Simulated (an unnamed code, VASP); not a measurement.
# WC: VASP beside the unnamed code

One calculation is typed for both programs; each brings its own data sets. How far apart do they land? The cell is taken from a series of runs on this material, whose earlier steps may have relaxed, scaled, displaced or heated it; both programs get it as it stands.

Program: the unnamed code. Level of theory: plane waves, with VASP 6.6.1 beside it; PBEsol. Results are calculated unless marked as measured.

## Step 1: Set-up

The structure is tetragonal, space group I-42m (No. 121). The conventional cell has a = 4.345 Å, b = 4.345 Å, c = 8.691 Å, α = 90.00°, β = 90.00°, γ = 90.00°. Nearest to W lie 6 C at 2.17 to 2.18 Å. Nearest to C lie 6 W at 2.17 to 2.18 Å. Farther neighbours are not listed.

## Step 2: unnamed code: single point, PBEsol, pair 1

The unnamed code runs on its default PAW (the set named soft_2) files.

With cell and atoms fixed, the geometry can't cause a difference; cores, projectors, grids and the points listed under the comparison can.

File input.yaml:

```yaml
crystal:
  lattice:
    - [0.0, 0.0, -4.3452637359]
    - [4.3452637359, 0.0, 0.0]
    - [2.1726318679, -4.3452637359, -2.1726318679]
  atoms:
    - { symbol: W, position: [0.5130184371, 0.4869815629, 0.0] }
    - { symbol: W, position: [-0.0130184371, 0.0130184371, 0.0] }
    - { symbol: W, position: [0.2630184371, 0.7630184371, 0.5] }
    - { symbol: W, position: [0.7369815629, 0.2369815629, 0.5] }
    - { symbol: C, position: [0.4882553279, -0.0117446721, 0.0] }
    - { symbol: C, position: [0.0117446721, 0.5117446721, 0.0] }
    - { symbol: C, position: [0.2382553279, 0.2617446721, 0.5] }
    - { symbol: C, position: [0.7617446721, 0.7382553279, 0.5] }
kpoints:
  mp_grid: { grid: [8, 8, 8] }
hamiltonian:
  xc: pbesol
scf:
  occupations: { method: methfessel_paxton, width: 0.15 }
output:
  forces: true
  stress: true
  eigenvalues: true
```

Run with:

```sh
$ dft run input.yaml --threads 4 --pin off --max-ram 7168MiB --backend cpu --events-out ev --progress --plain --runs-dir out
```

Numbers of over 12 decimals in the logs are rounded to 6 here.

The program printed:

```text
Engine: dft, aarch64-unknown-linux-gnu
Pseudopotentials: kind: paw
Pseudopotential: W, paw, valence charge 14, recommended cutoff 420 eV (normal), W.paw
Pseudopotential: C, paw, valence charge 4, recommended cutoff 420 eV (normal), C.paw
Functional definition: PBEsol
  exchange = pbesol_x
  correlation = pbesol_c
Crystal: 8 atoms, lattice volume = 82.044 Å³
Basis set: ecut = 420 eV, 1591 PW (Γ), exchange–correlation on 60×60×72 points (8 copies of the dense FFT grid, shifted against one another)
Bands: 44, of which v1, the nominal top of the filled ones, is band 36 counted from 1 (35 counted from 0)
Symmetry: 8 space group operations
Space group: I-42m (ITA 121), of the structure as read, at distance tolerance 4.3e-5 Å
k-points: 59 of 512 (time reversal used)
Non-local potential: W, projectors of the file, l = 0: 3, l = 1: 2, l = 2: 2, l = 3: 1
Non-local potential: C, projectors of the file, l = 0: 2, l = 1: 2, l = 2: 1
PAW form: soft (Blöchl's): semilocal exchange-correlation on the pseudo side does not see the compensation charge
PAW frozen core: W, regenerated for the run's functional, and the local potential with it (the file was generated under x = pbe(κ = 0.804, μ = 0.219515), c = pbe(β = 0.066725))
PAW frozen core: C, regenerated for the run's functional, and the local potential with it (the file was generated under x = pbe(κ = 0.804, μ = 0.219515), c = pbe(β = 0.066725))
PAW one-centre angular grid: W, 590 points (default); XC on 64 Gauss nodes
PAW one-centre angular grid: C, 110 points (default); XC on 64 Gauss nodes
Initial density: superposition of atomic densities (neutral atoms: chi_scale 0, normalization atom), corrected by the library's trained network
Initial wavefunctions: pseudopotential atomic-orbital guess
Functional: x = pbesol(κ = 0.804, μ = 0.123457), c = pbesol(β = 0.046)
SCF iter   1: F=—  HF=-42011.353629 eV  |F-HF|=—  |Δ(HF+E_count)|=         —  Δρ=7.63e-3  dr2=3.94e-2  ethr=1.77e-3  ⟨swp⟩=5.3  Hψ=9958  notcnv=0
preconditioner: auto → Kerker (q_TF=auto, 2.670 Å⁻¹)  [metal: Δε(μ)=0.003 eV  Ē_g=8.048 eV  σ=0.150 eV  W_gap=0.01  n_scr=30 (ndim 8)  ℏωp=25.9 eV  f_vac=0.000  D(μ)=4.83/eV (n_scr^D=44)]
SCF iter   2: F=—  HF=-42011.346949 eV  |F-HF|=—  |Δ(HF+E_count)|=   6.68e-3  S|Δr|=    0.00e0  Δρ=3.81e-3  dr2=8.59e-3  ethr=5.47e-5  ⟨swp⟩=1.3  Hψ=3088  notcnv=0
SCF iter   3: F=—  HF=-42011.345509 eV  |F-HF|=—  |Δ(HF+E_count)|=   1.44e-3  S|Δr|=    0.00e0  Δρ=5.55e-4  dr2=1.55e-4  ethr=1.19e-5  ⟨swp⟩=2.0  Hψ=3627  notcnv=0
SCF iter   4: F=—  HF=-42011.345502 eV  |F-HF|=—  |Δ(HF+E_count)|=   7.47e-6  S|Δr|=    0.00e0  Δρ=8.83e-5  dr2=4.07e-6  ethr=2.15e-7  ⟨swp⟩=2.0  Hψ=3672  notcnv=0
SCF iter   5: F=—  HF=-42011.345494 eV  |F-HF|=—  |Δ(HF+E_count)|=   7.29e-6  S|Δr|=    0.00e0  Δρ=1.26e-5  dr2=1.28e-7  ethr=5.65e-9  ⟨swp⟩=2.0  Hψ=3597  notcnv=0
SCF iter   6: F=-42011.345494 eV  HF=-42011.345494 eV  |F-HF|=2.18e-9  |Δ(HF+E_count)|=   1.09e-8  S|Δr|=    0.00e0  Δρ=2.23e-6  dr2=4.85e-9  ethr=1.39e-10  ⟨swp⟩=8.0  Hψ=9898  notcnv=0
SCF 1 converged in 6 iterations: F = -42011.345494 eV  dr2 = 4.85e-9
  greatest PAW one-centre occupation: 1.000 electrons in one spin orbital (limit 2), on the W atom at site 2 (counted from 0), in its partial waves of l = 0
SCF converged after 6 iterations
Stability not checked: this state was not tested for a lower state beside it, because cold or Methfessel-Paxton smearing, or corrected tetrahedra, fill the levels in a way that the test cannot read (fill_not_monotonic; see scf.lower_state_search)
Free energy (F): -42011.345494 eV
Harris-Foulkes:  -42011.345494 eV  (|F-HF|=2.18e-9)
Internal energy: -42011.341709 eV  (E = F + TS)
E sigma→0 (E₀):  -42011.344548 eV
Entropy (-TS):   -0.003785 eV (-0.473 meV/atom)
Fermi energy:    22.197698 eV
--- Per-component energies (eV) ---
  E_band       = -212.401965
  E_kinetic    = 2173.088445
  E_local      = -2575.844724  (includes V_loc(G=0)·N_el)
  E_nonlocal   = 116.408322
  E_hartree    = 904.593168
  E_xc         = -1258.165464
  E_vxc        = -1200.329149  (∫ρ·V_xc dr)
  E_paw        = -34124.633474  (= ΣΔE_a)
  E_vpaw       = -534.911607  (= ΣTr[D̂ρ^β])
  E_aug_tail   = -0.000258  (compensation charges beyond the density's cutoff)
  E_ewald      = -7247.759295
  E_core_change = 0.971571  (= ΣΔE_core)
  E_smearing   = -0.003785  (= −TS)
  E_closure    = 0.000000  (closes the sum)
  Σ components = -42011.345494   (vs F -42011.345494, Δ=0.00e0)
--- Forces (eV/Å), atoms counted from 1 ---
  atom   1  W     -0.16181970     0.02171544    -0.16181970
  atom   2  W      0.16181970     0.02171544     0.16181970
  atom   3  W      0.16181970    -0.02171544    -0.16181970
  atom   4  W     -0.16181970    -0.02171544     0.16181970
  atom   5  C      0.04423280     0.00457090    -0.04423280
  atom   6  C     -0.04423280     0.00457090     0.04423280
  atom   7  C     -0.04423280    -0.00457090    -0.04423280
  atom   8  C      0.04423280    -0.00457090     0.04423280
  max |Σ_I F_I| component: 3.47e-17 eV/Å
--- Stress (GPa, compression-positive) ---
        1.492990      -0.000000       0.000000
       -0.000000      -2.766753       0.000000
        0.000000       0.000000       1.492990
  P = ⅓ Tr σ = 0.0731 GPa (0.731 kbar)
--- Band table (eV; the first three rows and the last of 59) ---
  k-point 0: bands = [... 32 lower, 19.6941, 21.1606, 21.1927, 21.1927, 21.2716, 21.2864, 22.6496, 22.7299, ... 4 higher]
  k-point 1: bands = [... 32 lower, 19.5807, 19.5807, 21.2124, 21.5821, 21.5821, 21.7624, 21.9730, 23.1081, ... 4 higher]
  k-point 2: bands = [... 32 lower, 19.3043, 19.3043, 20.6289, 20.8314, 21.7919, 22.4249, 22.4249, 22.9492, ... 4 higher]
  k-point 58: bands = [... 32 lower, 22.3032, 22.4577, 22.5197, 22.5197, 22.8418, 23.2113, 23.2113, 23.5519, ... 4 higher]
```

Wall time 4.2 s (4 threads of Arm Neoverse V2, shared host).

In the SCF lines HF is the Harris–Foulkes energy and dr2 the Hartree energy of the density residual, in eV; the loop may stop once dr2 is under the threshold and the program's other checks hold. Hψ counts applications of the Hamiltonian.

The run ends at a pressure of 0.07 GPa, with forces up to 0.23 eV/Å.

## Step 3: VASP: single point, PBEsol, pair 1

The same cell, functional, mesh and smearing now go to VASP, with its own data sets.

Lines of VASP's logs that name or quote its potential files are left out.

File INCAR:

```
SYSTEM = WC
PREC = Accurate
ENCUT = 600
EDIFF = 1E-06
NELM = 120
ISMEAR = 1
SIGMA = 0.15
LREAL = .FALSE.
ALGO = Normal
GGA = PS
NBANDS = 28
LASPH = .TRUE.
LORBIT = 11
LWAVE = .FALSE.
LCHARG = .FALSE.
ISIF = 2
GGA_COMPAT = .FALSE.
KPAR = 2
```

File POSCAR:

```
WC
1.0
    0.0000000000      0.0000000000     -4.3452637359
    4.3452637359      0.0000000000      0.0000000000
    2.1726318679     -4.3452637359     -2.1726318679
W C
4 4
Direct
    0.5130184371      0.4869815629      1.0000000000
    0.9869815629      0.0130184371      1.0000000000
    0.2630184371      0.7630184371      0.5000000000
    0.7369815629      0.2369815629      0.5000000000
    0.4882553279      0.9882553279      1.0000000000
    0.0117446721      0.5117446721      1.0000000000
    0.2382553279      0.2617446721      0.5000000000
    0.7617446721      0.7382553279      0.5000000000
```

File KPOINTS:

```
Automatic mesh
0
Gamma
8 8 8
0 0 0
```

PAW data sets: W and C (PBE family, release 64).

Run with:

```sh
$ mpirun -np 2 vasp_std
```

The program printed:

```text
[banner, memory and clock lines left out]
running    2 mpi-ranks, on    1 nodes
 distrk:  each k-point on    1 cores,    2 groups
 distr:  one band on    1 cores,    1 groups

 POSCAR found type information on POSCAR W C
 POSCAR found :  2 types and       8 ions
|                                                                             |
|               ----> ADVICE to this user running VASP <----                  |
|                                                                             |
|     You enforced a specific xc type in the INCAR file but a different       |
|     [... a line on the potential file left out ...]
|     I HOPE YOU KNOW WHAT YOU ARE DOING!                                     |
|                                                                             |

 LDA part: xc-table for (Slater+PW92), standard interpolation
 POSCAR, INCAR and KPOINTS ok, starting setup
 FFT: planning ... GRIDC
 FFT: planning ... GRID_SOFT
 FFT: planning ... GRID
 WAVECAR not read
 entering main loop
       N       E                     dE             d eps       ncg     rms          rms(c)
DAV:   1     0.196799315877E+03    0.19680E+03   -0.20671E+04  3312   0.149E+03
DAV:   2    -0.775696922970E+02   -0.27437E+03   -0.26413E+03  3876   0.375E+02
DAV:   3    -0.104756275827E+03   -0.27187E+02   -0.25986E+02  4760   0.860E+01
DAV:   4    -0.105635914179E+03   -0.87964E+00   -0.86390E+00  4444   0.162E+01
DAV:   5    -0.105658199876E+03   -0.22286E-01   -0.22166E-01  4500   0.248E+00    0.694E+01
DAV:   6    -0.927712464733E+02    0.12887E+02   -0.71017E+01  4348   0.380E+01    0.244E+01
DAV:   7    -0.923989134421E+02    0.37233E+00   -0.33437E+00  4328   0.107E+01    0.153E+01
DAV:   8    -0.922887055891E+02    0.11021E+00   -0.36836E-01  4020   0.335E+00    0.138E+00
DAV:   9    -0.922739186920E+02    0.14787E-01   -0.10828E-01  4572   0.153E+00    0.462E-01
DAV:  10    -0.922727080865E+02    0.12106E-02   -0.89164E-03  4264   0.554E-01    0.940E-02
DAV:  11    -0.922726969784E+02    0.11108E-04   -0.30999E-04  4584   0.107E-01    0.154E-02
DAV:  12    -0.922726966444E+02    0.33399E-06   -0.18522E-05  4556   0.235E-02    0.836E-03
DAV:  13    -0.922726952419E+02    0.14025E-05   -0.13565E-05  4796   0.164E-02    0.340E-03
DAV:  14    -0.922726950232E+02    0.21871E-06   -0.78250E-07  2324   0.557E-03
   1 F= -.92272695E+02 E0= -.92271357E+02  d E =-.401278E-02
```

From OUTCAR (step 3):

```text
ion  position               nearest neighbor table
   1  0.513  0.487  0.000-   5 2.17   6 2.17   8 2.17   7 2.18   5 2.18   6 2.18   2 2.91   4 2.99
                             3 2.99   4 3.07   3 3.07   4 3.07   3 3.07   2 3.08   2 3.08   3 3.15
   2  0.987  0.013  0.000-   5 2.17   6 2.17   7 2.17   8 2.18   5 2.18   6 2.18   1 2.91   4 2.99
                             3 2.99   4 3.07   3 3.07   4 3.07   3 3.07   1 3.08   1 3.08   3 3.15
   3  0.263  0.763  0.500-   7 2.17   8 2.17   6 2.17   5 2.18   7 2.18   8 2.18   4 2.91   1 2.99
                             2 2.99   2 3.07   1 3.07   1 3.07   2 3.07   4 3.08   4 3.08   2 3.15
   4  0.737  0.237  0.500-   7 2.17   8 2.17   5 2.17   6 2.18   7 2.18   8 2.18   3 2.91   2 2.99
                             1 2.99   2 3.07   1 3.07   1 3.07   2 3.07   3 3.08   3 3.08   2 3.15
   5  0.488  0.988  0.000-   1 2.17   2 2.17   4 2.17   3 2.18   1 2.18   2 2.18
   6  0.012  0.512  0.000-   1 2.17   2 2.17   3 2.17   4 2.18   1 2.18   2 2.18
   7  0.238  0.262  0.500-   3 2.17   4 2.17   2 2.17   1 2.18   3 2.18   4 2.18
   8  0.762  0.738  0.500-   3 2.17   4 2.17   1 2.17   2 2.18   3 2.18   4 2.18

  LATTYP: Found a body centered tetragonal cell.
 ALAT       =     4.3452637359
 C/A-ratio  =     2.0000000000

 Subroutine GETGRP returns: Found  8 space group operations
 (whereof  2 operations were pure point group operations)

The static configuration has the point symmetry C_1h.
 The point group associated with its full space group is D_2d.

 Found     59 irreducible k-points:

   k-points           NKPTS =     59   k-points in BZ     NKDIM =     59   number of bands    NBANDS=     28

   dimension x,y,z NGX =    36 NGY =   36 NGZ =   48
   dimension x,y,z NGXF=    72 NGYF=   72 NGZF=   96

   ENCUT  =  600.0 eV  44.10 Ry    6.64 a.u.   8.68  8.68 10.63*2*pi/ulx,y,z

   NELECT =      40.0000    total number of electrons

 k-points in reciprocal lattice and weights: Automatic mesh
   0.00000000  0.00000000  0.00000000       0.002
   0.12500000  0.00000000  0.00000000       0.016
   0.25000000  0.00000000  0.00000000       0.016
   0.37500000  0.00000000  0.00000000       0.016
   0.50000000  0.00000000  0.00000000       0.008
   0.12500000  0.12500000  0.00000000       0.016
   0.25000000  0.12500000  0.00000000       0.031
   0.37500000  0.12500000  0.00000000       0.031
   0.50000000  0.12500000  0.00000000       0.031
[...]
-0.12500000 -0.12500000  0.37500000       0.008
   0.00000000  0.00000000  0.50000000       0.002

 average (electrostatic) potential at core
       1 -36.7968       2 -36.7968       3 -36.7968       4 -36.7968       5 -46.0160
       6 -46.0160       7 -46.0160       8 -46.0160

 E-fermi :   9.7840

 k-point     1 :       0.0000    0.0000    0.0000
  band No.  band energies     occupation
    ...
     18       8.8120      2.00000
     19       8.8261      2.00000
     20       8.8451      2.00000
     21       8.8451      2.00000
     22       8.8457      2.00000
     23      10.2339     -0.00019
     24      10.3263     -0.00000
     25      10.4166     -0.00000
     26      10.5240     -0.00000
     27      11.0097     -0.00000
    ...

 k-point     2 :       0.1250    0.0000    0.0000
  band No.  band energies     occupation
    ...
     18       7.5307      2.00000
     19       8.3764      2.00000
     20       9.2248      2.00000
     21       9.6091      2.06978
     22       9.6786      1.92179
     23       9.9112     -0.00252
     24      10.6554     -0.00000
     25      10.7101     -0.00000
     26      11.0191     -0.00000
     27      11.4442     -0.00000
    ...

 k-point     3 :       0.2500    0.0000    0.0000
  band No.  band energies     occupation
    ...
     17       7.1633      2.00000
     18       8.1207      2.00000
     19       8.7508      2.00000
     20       9.0433      2.00000
     21       9.1141      2.00000
     22       9.9980     -0.06152
     23      10.6848     -0.00000
     24      10.9802     -0.00000
     25      11.2250     -0.00000
     26      11.9256     -0.00000
    ...

  Total        0.8862611     -1.3180604      0.8862611     -0.0000000      0.0000000     -0.0000000
  in kB       17.3070828    -25.7393434     17.3070828     -0.0000000      0.0000000     -0.0000000
  external PRESSURE =       2.9582740 kB  Pullay stress =       0.0000000 kB

  energy-cutoff  :      600.00
  volume of cell :       82.04
      direct lattice vectors                 reciprocal lattice vectors
     0.000000000  0.000000000 -4.345263736     0.000000000  0.115067814 -0.230135628
     4.345263736  0.000000000  0.000000000     0.230135628  0.115067814  0.000000000
     2.172631868 -4.345263736 -2.172631868     0.000000000 -0.230135628  0.000000000

 POSITION                                       TOTAL-FORCE (eV/Angst)
 -----------------------------------------------------------------------------------
      2.11606      0.00000     -2.22920        -0.185459      0.024462     -0.185459
      0.05657      0.00000     -4.28870         0.185459      0.024462      0.185459
      4.40183     -2.17263     -2.22920         0.185459     -0.024462     -0.185459
      2.11606     -2.17263     -4.28870        -0.185459     -0.024462      0.185459
      4.29423      0.00000     -2.12160         0.043543      0.000877     -0.043543
      2.22367      0.00000     -0.05103        -0.043543      0.000877      0.043543
      2.22367     -2.17263     -2.12160        -0.043543     -0.000877     -0.043543
      4.29423     -2.17263     -4.39630         0.043543     -0.000877      0.043543
 -----------------------------------------------------------------------------------
    total drift:                               -0.000000     -0.000000      0.000000

  FREE ENERGIE OF THE ION-ELECTRON SYSTEM (eV)
  ---------------------------------------------------
  free  energy   TOTEN  =       -92.2726950232 eV

  energy  without entropy=      -92.2686822443  energy(sigma->0) =      -92.27135743

 total charge
# of ion       s       p       d       tot
------------------------------------------
    1        0.574   0.808   4.391   5.773
    2        0.574   0.808   4.391   5.773
    3        0.574   0.808   4.391   5.773
    4        0.574   0.808   4.391   5.773
    5        0.855   1.584   0.000   2.439
    6        0.855   1.584   0.000   2.439
    7        0.855   1.584   0.000   2.439
    8        0.855   1.584   0.000   2.439
--------------------------------------------------
tot          5.714   9.569  17.565  32.848

[... 3 further parts left out ...]
```

The data set W keeps the semicore shell frozen, which is cheaper and a little less accurate.

## Step 4: Differences

Known differences besides the potentials themselves: the data sets hold 72 valence electrons in the unnamed code (on its default PAW (the set named soft_2) files) and 40 in VASP; the cutoff is 420 eV in the unnamed code and 600 eV in VASP; the unnamed code makes its cores anew for this functional, VASP keeps those of its PBE data sets. Total energies have different zeros and are not compared.

Compared:

```
      quantity  unnamed  VASP  difference
pressure (GPa)    0.07  0.30       -0.22
```

Forces (eV/Å; atoms numbered as in POSCAR):

```
atom         unnamed x, y, z            VASP x, y, z
  W1   -0.162, 0.022, -0.162   -0.185, 0.024, -0.185
  W2     0.162, 0.022, 0.162     0.185, 0.024, 0.185
  W3   0.162, -0.022, -0.162   0.185, -0.024, -0.185
  W4   -0.162, -0.022, 0.162   -0.185, -0.024, 0.185
  C5    0.044, 0.005, -0.044    0.044, 0.001, -0.044
  C6    -0.044, 0.005, 0.044    -0.044, 0.001, 0.044
  C7  -0.044, -0.005, -0.044  -0.044, -0.001, -0.044
  C8    0.044, -0.005, 0.044    0.044, -0.001, 0.044
```

The forces differ by 14 meV/Å r.m.s., which is 12.5 % of the r.m.s. force of 0.110 eV/Å (both taken over all components).

## Step 5: Further runs

Further runs change the set-up of one program: the unnamed code's method, potentials or start, or VASP's data sets, cutoff or form of LDA. The table gives the unnamed code less VASP for each quantity, since a change that brings one quantity closer may part another.

```
                               run  r.m.s. force difference (meV/Å)  pressure (GPa)
                          as above                               14           -0.22
VASP with the data sets W_sv and C                              4.3            -1.1
```

[end of part 1 of 2]

[Lines on the potential files, build, host, timing and source positions are cut from VASP's logs without a mark.]

[Logs are printed without paths, hosts, clocks, repeated set-up lines and the standing remarks that a program may print on its own settings, such as how far it seeks lower states.]

[Hosts, paths, dates, database ids (printed as entryN), source tags and the programs' standing remarks are cut or masked in the printed files.]

[VASP runs that did not converge can be left out without a line of their own.]
